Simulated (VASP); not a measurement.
# CsGeI3 (Cm) in VASP: notebook

One crystal, CsGeI3, is run at these levels: PBE; tasks: single point.

All numbers are computed with VASP 6.6.1; they aren't measurements. Logs are shortened: lines on timing, memory, paths and dates and some standing lists are left out, and cuts for length are marked.

## Step 1: Starting point

Symmetry: Cm, No. 8, monoclinic system. Conventional cell: a = 8.707 Å, b = 8.448 Å, c = 6.128 Å, α = 90.00°, β = 93.03°, γ = 90.00°. Cs (site symmetry m) is surrounded by 12 I at 4.21 to 4.43 Å. Ge (site symmetry m) is surrounded by 3 I at 2.74 to 2.75 Å. I (site symmetry m) has 1 Ge at 2.74 Å as nearest neighbours. I (site symmetry 1) is surrounded by 1 Ge at 2.75 Å.

The cell comes from a database or a generator and needn't be the stable form of this composition.

## Step 2: Single point, PBE

Contents of INCAR:

```
  ALGO = Fast
  EDIFF = 1E-6
  ENCUT = 520
  GGA = PE
  ISIF = 2
  ISMEAR = 0
  LASPH = True
  LCHARG = False
  LREAL = False
  LWAVE = False
  NBANDS = 30
  NELM = 100
  PREC = Accurate
  SIGMA = 0.1
```

Contents of KPOINTS:

```
k-points
0
Gamma
  4 4 4
```

Contents of POSCAR:

```
CsGeI3
1.0
    4.3533663492     -4.2241864609      0.0000000000
    4.3533663492      4.2241864609      0.0000000000
   -0.3242691599      0.0000000000      6.1194964228
Cs Ge I
1 1 3
Direct
    0.9109866200      0.9109866200      0.5866124000
    0.3726498400      0.3726498400      0.1341390200
    0.4116211600      0.4116211600      0.5807690800
    0.9199282100      0.4088141700      0.0932397500
    0.4088141700      0.9199282100      0.0932397500
```

Potentials or basis: VASP PAW PBE potentials, release 64 (Cs_sv, Ge_d, I).

On the command line:

```sh
$ cat potpaw_PBE.64/Cs_sv/POTCAR potpaw_PBE.64/Ge_d/POTCAR potpaw_PBE.64/I/POTCAR > POTCAR
$ mpirun -np 1 vasp_std > vasp.out
```

OUTCAR:

```text
EDIFF = 1E-6
   ENCUT = 520
   GGA = PE
   ISIF = 2
   ISMEAR = 0
   LASPH = True
   LREAL = False
   NELM = 100
   PREC = Accurate

 ion  position               nearest neighbor table
   1  0.911  0.911  0.587-
   2  0.373  0.373  0.134-   3 2.74   4 2.75   5 2.75
   3  0.412  0.412  0.581-   2 2.74
   4  0.920  0.409  0.093-   2 2.75
   5  0.409  0.920  0.093-   2 2.75

  LATTYP: Found a base centered monoclinic cell.
 ALAT       =     8.7067326984
 B/A-ratio  =     0.9703264375
 C/A-ratio  =     0.7038325450
 COS(beta)  =    -0.0529152790

  Lattice vectors:

 A1 = (   4.3533663492,  -4.2241864609,   0.0000000000)
 A2 = (   4.3533663492,   4.2241864609,   0.0000000000)
 A3 = (  -0.3242691599,   0.0000000000,   6.1194964228)

Analysis of symmetry for initial positions (statically):
=====================================================================
 Subroutine PRICEL returns:
 Original cell was already a primitive cell.

 Routine SETGRP: Setting up the symmetry group for a
 base centered monoclinic supercell.

 Subroutine GETGRP returns: Found  2 space group operations
 (whereof  2 operations were pure point group operations)
 out of a pool of  4 trial point group operations.

The static configuration has the point symmetry C_1h.

Analysis of symmetry for dynamics (positions and initial velocities):
=====================================================================
 Subroutine PRICEL returns:
 Original cell was already a primitive cell.

 Routine SETGRP: Setting up the symmetry group for a
 base centered monoclinic supercell.

 Subroutine GETGRP returns: Found  2 space group operations
 (whereof  2 operations were pure point group operations)
 out of a pool of  4 trial point group operations.

The dynamic configuration has the point symmetry C_1h.

 Subroutine INISYM returns: Found  2 space group operations
 (whereof  2 operations are pure point group operations),
 and found     1 'primitive' translations

----------------------------------------------------------------------------------------

                                     Primitive cell

  volume of cell :     225.0681

  direct lattice vectors                    reciprocal lattice vectors
     4.353366349 -4.224186461  0.000000000     0.114853647 -0.118365987  0.006086039
     4.353366349  4.224186461  0.000000000     0.114853647  0.118365987  0.006086039
    -0.324269160  0.000000000  6.119496423     0.000000000  0.000000000  0.163412139

  length of vectors
     6.065933549  6.065933549  6.128081833     0.165042137  0.165042137  0.163412139

  position of ions in fractional coordinates (direct lattice)
     0.910986620  0.910986620  0.586612400
     0.372649840  0.372649840  0.134139020
     0.411621160  0.411621160  0.580769080
     0.919928210  0.408814170  0.093239750
     0.408814170  0.919928210  0.093239750

  ion indices of the primitive-cell ions
   primitive index   ion index
                 1           1
                 2           2
                 3           3
                 4           4
                 5           5

----------------------------------------------------------------------------------------

 KPOINTS: k-points

Automatic generation of k-mesh.
 Grid dimensions read from file:
 generate k-points for:    4    4    4

 Generating k-lattice:

  Cartesian coordinates                     Fractional coordinates (reciprocal lattice)
     0.028713412 -0.029591497  0.001521510     0.250000000  0.000000000  0.000000000
     0.028713412  0.029591497  0.001521510     0.000000000  0.250000000  0.000000000
     0.000000000  0.000000000  0.040853035     0.000000000  0.000000000  0.250000000

  Length of vectors
     0.041260534  0.041260534  0.040853035

  Shift w.r.t. Gamma in fractional coordinates (k-lattice)
     0.000000000  0.000000000  0.000000000

 Subroutine IBZKPT returns following result:
 ===========================================

 Found     24 irreducible k-points:

 Following reciprocal coordinates:
            Coordinates               Weight
  0.000000  0.000000  0.000000      1.000000
  0.250000  0.000000  0.000000      4.000000
  0.500000  0.000000  0.000000      2.000000
  0.250000  0.250000  0.000000      2.000000
  0.500000  0.250000  0.000000      4.000000
 -0.250000  0.250000  0.000000      2.000000
[... 16 lines left out ...]
 -0.250000  0.250000  0.500000      2.000000
  0.500000  0.500000  0.500000      1.000000
   k-points           NKPTS =     24   k-points in BZ     NKDIM =     24   number of bands    NBANDS=     30
   number of dos      NEDOS =    301   number of ions     NIONS =      5
   total plane-waves  NPLWV = 110592
   dimension x,y,z NGX =    48 NGY =   48 NGZ =   48
   dimension x,y,z NGXF=    96 NGYF=   96 NGZF=   96
   ions per type =               1   1   3
   NGX,Y,Z   is equivalent  to a cutoff of  13.16, 13.16, 13.02 a.u.
   NGXF,Y,Z  is equivalent  to a cutoff of  26.31, 26.31, 26.04 a.u.
 SYSTEM =  unknown system
   PREC   = accura    normal or accurate (medium, high low for compatibility)
   ISTART =      0    job   : 0-new  1-cont  2-samecut
   ICHARG =      2    charge: 1-file 2-atom 10-const
   ISPIN  =      1    spin polarized calculation?
   LNONCOLLINEAR =      F non collinear calculations
   LSORBIT =      F    spin-orbit coupling
   LASPH  =      T    aspherical Exc in radial PAW
   ENCUT  =  520.0 eV  38.22 Ry    6.18 a.u.  11.28 11.28 11.39*2*pi/ulx,y,z
   NELM   =    100;   NELMIN=  2; NELMDL= -5     # of ELM steps
   EDIFF  = 0.1E-05   stopping-criterion for ELM
   LREAL  =      F    real-space projection
   EDIFFG = 0.1E-04   stopping-criterion for IOM
   NSW    =      0    number of steps for IOM
   IBRION =     -1    ionic relax: 0-MD 1-quasi-New 2-CG
   NFREE  =      0    steps in history (QN), initial steepest desc. (CG)
   ISIF   =      2    stress and relaxation
   ISYM   =      2    0-nonsym 1-usesym 2-fastsym
   POTIM  = 0.5000    time-step for ionic-motion
   TEBEG  =    0.0;   TEEND  =   0.0 temperature during run
   PSTRESS=    0.0 pullay stress
   NELECT =      44.0000    total number of electrons
   NUPDOWN=      -1.0000    fix difference up-down
   EMIN   =  10.00;   EMAX   =-10.00  energy-range for DOS
   EFERMI =   0.00;   METHOD = LEGACY
   ISMEAR =     0;   SIGMA  =   0.10  broadening in eV -4-tet -1-fermi 0-gaus
   EFERMI_NEDOS =   21; number of points for ismear=-14 and -15
   IALGO  =     68    algorithm
   IMIX   =      4    mixing-type and parameters
     AMIX     =   0.40;   BMIX     =  1.00
     AMIX_MAG =   1.60;   BMIX_MAG =  1.00
  volume/ion in A,a.u.               =      45.01       303.77
  Fermi-wavevector in a.u.,A,eV,Ry     =   0.950140  1.795505 12.282885  0.902767
  Thomas-Fermi vector in A             =   2.078489
   LORBIT       =      0    0 simple, 1 ext, 2 COOP (PROOUT), +10 PAW based schemes
   GGA     = PE    functional components
   LHFCALC =     F    Hartree Fock is set to
   AEXX    =    0.0000 exact exchange contribution
   IVDW    =     0    specifies the selected vdW correction
   LEPSILON=     F    determine dielectric tensor
   LRPA    =     F    only Hartree local field effects (RPA)
 non-spin polarized calculation
 RMM-DIIS sequential band-by-band and
 Gauss-broadening in eV      SIGMA  =   0.10
  energy-cutoff  :      520.00
  volume of cell :      225.07
 maximum number of plane-waves:      6089
 NGX is ok and might be reduce to    48
   NGX = 23   NGY = 23   NGZ = 23

 number of electron      43.9999994 magnetization

 Free energy of the ion-electron system (eV)
  ---------------------------------------------------
  ext. energy  EPLUGINS =         0.00000000
  ---------------------------------------------------
  free energy    TOTEN  =       -14.13534567 eV

  energy without entropy =      -14.13534567  energy(sigma->0) =      -14.13534567

 E-fermi :   2.5845     XC(G=0):  -7.6511

 val. band max:        2.0673904275   @ k =   0.5000   0.5000   0.5000
 cond. band min:       3.0914680559   @ k =   0.5000   0.5000   0.5000
 fundamental gap:      1.0240776284
 Fermi energy:         2.5844851263

 k-point     1 :       0.0000    0.0000    0.0000
  band No.  band energies     occupation
      1     -22.6625      2.00000
      2     -22.6619      2.00000
      3     -22.6473      2.00000
      4     -22.6467      2.00000
      5     -22.6400      2.00000
      6     -19.4688      2.00000
[... 22 lines left out ...]
     29       7.1684      0.00000
     30       7.2485      0.00000

 k-point     2 :       0.2500    0.0000    0.0000
  band No.  band energies     occupation
      1     -22.6625      2.00000
      2     -22.6618      2.00000
      3     -22.6473      2.00000
      4     -22.6467      2.00000
      5     -22.6400      2.00000
      6     -19.4685      2.00000
[... 22 lines left out ...]
     29       6.8389      0.00000
     30       7.2611      0.00000

 k-point     3 :       0.5000    0.0000    0.0000
  band No.  band energies     occupation
      1     -22.6624      2.00000
      2     -22.6618      2.00000
      3     -22.6473      2.00000
      4     -22.6467      2.00000
      5     -22.6400      2.00000
      6     -19.4681      2.00000
[... 22 lines left out ...]
     29       7.1055      0.00000
     30       7.9005      0.00000

 k-point     4 :       0.2500    0.2500    0.0000
  band No.  band energies     occupation
      1     -22.6624      2.00000
      2     -22.6618      2.00000
      3     -22.6473      2.00000
      4     -22.6467      2.00000
      5     -22.6400      2.00000
      6     -19.4682      2.00000
[... 616 lines left out ...]
     29       7.1636      0.00000
     30       7.7011      0.00000

 k-point    23 :      -0.2500    0.2500    0.5000
  band No.  band energies     occupation
      1     -22.6624      2.00000
      2     -22.6617      2.00000
      3     -22.6472      2.00000
      4     -22.6467      2.00000
      5     -22.6400      2.00000
      6     -19.4677      2.00000
[... 22 lines left out ...]
     29       7.4303      0.00000
     30       7.4568      0.00000

 k-point    24 :       0.5000    0.5000    0.5000
  band No.  band energies     occupation
      1     -22.6624      2.00000
      2     -22.6617      2.00000
      3     -22.6472      2.00000
      4     -22.6467      2.00000
      5     -22.6401      2.00000
      6     -19.4672      2.00000
[... 22 lines left out ...]
     29       6.8341      0.00000
     30       7.9687      0.00000

------------------------ aborting loop because EDIFF is reached ----------------------------------------

  FORCE on cell =-STRESS in cart. coord.  units (eV):
  Direction    XX          YY          ZZ          XY          YZ          ZX
  --------------------------------------------------------------------------------------
  -------------------------------------------------------------------------------------
  Total        0.8126027      0.9124418      0.7084968      0.0000000      0.0000000      0.0966141
  in kB        5.7846204      6.4953382      5.0435288      0.0000000      0.0000000      0.6877602
  external PRESSURE =       5.7744958 kB  Pullay stress =       0.0000000 kB

 VOLUME and BASIS-vectors are now :
 -----------------------------------------------------------------------------
  energy-cutoff  :      520.00
  volume of cell :      225.07
      direct lattice vectors                 reciprocal lattice vectors
     4.353366349 -4.224186461  0.000000000     0.114853647 -0.118365987  0.006086039
     4.353366349  4.224186461  0.000000000     0.114853647  0.118365987  0.006086039
    -0.324269160  0.000000000  6.119496423     0.000000000  0.000000000  0.163412139

 POSITION                                       TOTAL-FORCE (eV/Angst)
 -----------------------------------------------------------------------------------
      7.74150      0.00000      3.58977        -0.005857     -0.000000      0.012910
      3.20107      0.00000      0.82086         0.113537     -0.000000     -0.108253
      3.39555      0.00000      3.55401         0.023573     -0.000000      0.165591
      5.75427     -2.15904      0.57058        -0.065626      0.107982     -0.035124
      5.75427      2.15904      0.57058        -0.065626     -0.107982     -0.035124
 -----------------------------------------------------------------------------------
    total drift:                               -0.001757      0.000000      0.000286

  FREE ENERGIE OF THE ION-ELECTRON SYSTEM (eV)
  ---------------------------------------------------
  free  energy   TOTEN  =       -14.1353456706 eV

  energy  without entropy=      -14.1353456706  energy(sigma->0) =      -14.13534567
```

Run time: 3.2 min. Hardware: 1 thread of Intel Xeon Platinum 8259CL at 2.50GHz (Skylake/Cascade Lake), shared host; peak memory 0.41 GiB.

Results:

* Free energy: -14.1353 eV
* Pressure: 0.6 GPa
* Largest force: 0.167 eV/Å
* Band gap on the k mesh: 1.02 eV, direct

Forces on the atoms (eV/Å):
```
Cs  -0.006  0.000  0.013
Ge   0.114  0.000 -0.108
I    0.024  0.000  0.166
I   -0.066  0.108 -0.035
I   -0.066 -0.108 -0.035
```

Caveat: spin-orbit coupling is left out, which moves the levels of the heavy elements.

## Step 3: Single point, PBE

This run uses another cell than the first one, of 66.17 Å³/atom, 1.470 times its volume.

Contents of INCAR:

```
PREC = Accurate
ENCUT = 520
EDIFF = 1E-6
ISMEAR = 0
SIGMA = 0.1
LREAL = F
LASPH = T
NELM = 100
ALGO = Fast
ISIF = 2
LWAVE = F
LCHARG = F
GGA = PE
NBANDS = 30
```

Contents of KPOINTS:

```
regular mesh
0
Gamma
  2 2 2
```

POSCAR, as its differences from that of step 2:

```diff
@@ -2,5 +2,5 @@
 1.0
-    4.3533663492     -4.2241864609      0.0000000000
-    4.3533663492      4.2241864609      0.0000000000
-   -0.3242691599      0.0000000000      6.1194964228
+    4.9499140830     -4.8030324982      0.0000000000
+    4.9499140830      4.8030324982      0.0000000000
+   -0.3687042056      0.0000000000      6.9580593716
 Cs Ge I
```

Potentials or basis: VASP PAW PBE potentials, release 64 (Cs_sv, Ge_d, I).

On the command line:

```sh
$ cat potpaw_PBE.64/Cs_sv/POTCAR potpaw_PBE.64/Ge_d/POTCAR potpaw_PBE.64/I/POTCAR > POTCAR
$ mpirun -np 1 vasp_std > vasp.out
```

It took 2 min on 1 thread of Intel Xeon Platinum 8259CL at 2.50GHz (Skylake/Cascade Lake), shared host; peak memory 0.42 GiB.

Results (log left out):

```
Free energy            : -12.9052 eV
Pressure               : -2.2 GPa
Largest force          : 1.636 eV/Å
Band gap on the k mesh : 1.54 eV, direct
```

Forces in eV/Å, atoms in the order of the input:
```
Cs   0.001  0.000 -0.010
Ge  -1.342  0.000  0.936
I   -0.024  0.000 -1.031
I    0.683 -0.721  0.052
I    0.683  0.721  0.052
```

Stress tensor (GPa, compression positive):
```
-1.97  0.00 -0.33
 0.00 -2.42  0.00
-0.33  0.00 -2.28
```

Levels at points of the mesh, in eV from the valence-band top:
```tsv
k point	band 19	band 20	band 21	band 22	band 23	band 24	band 25	band 26
(0.00, 0.00, 0.00)	-0.28	-0.27	-0.26	-0.26	3.32	3.66	3.68	3.69
(0.50, 0.00, 0.00)	-0.42	-0.37	-0.30	-0.28	2.02	3.43	3.65	4.76
(0.50, 0.50, 0.00)	-0.45	-0.42	-0.24	-0.01	1.76	2.01	3.48	5.26
(0.00, 0.00, 0.50)	-0.43	-0.37	-0.29	-0.27	2.07	3.49	3.68	4.72
(0.50, 0.00, 0.50)	-0.45	-0.42	-0.28	-0.04	1.78	2.06	3.56	5.26
(0.50, 0.50, 0.50)	-0.16	-0.03	-0.03	0.00	1.54	1.84	1.88	4.62
```

Caveat: the k mesh is coarse (spacing up to 0.46 Å⁻¹), so the values aren't converged; spin-orbit coupling is left out, which moves the levels of the heavy elements; forces of over 1 eV/Å show positions far from the minimum, so gaps and moduli don't describe the material at rest.

(Continued in part 2 of 2.)
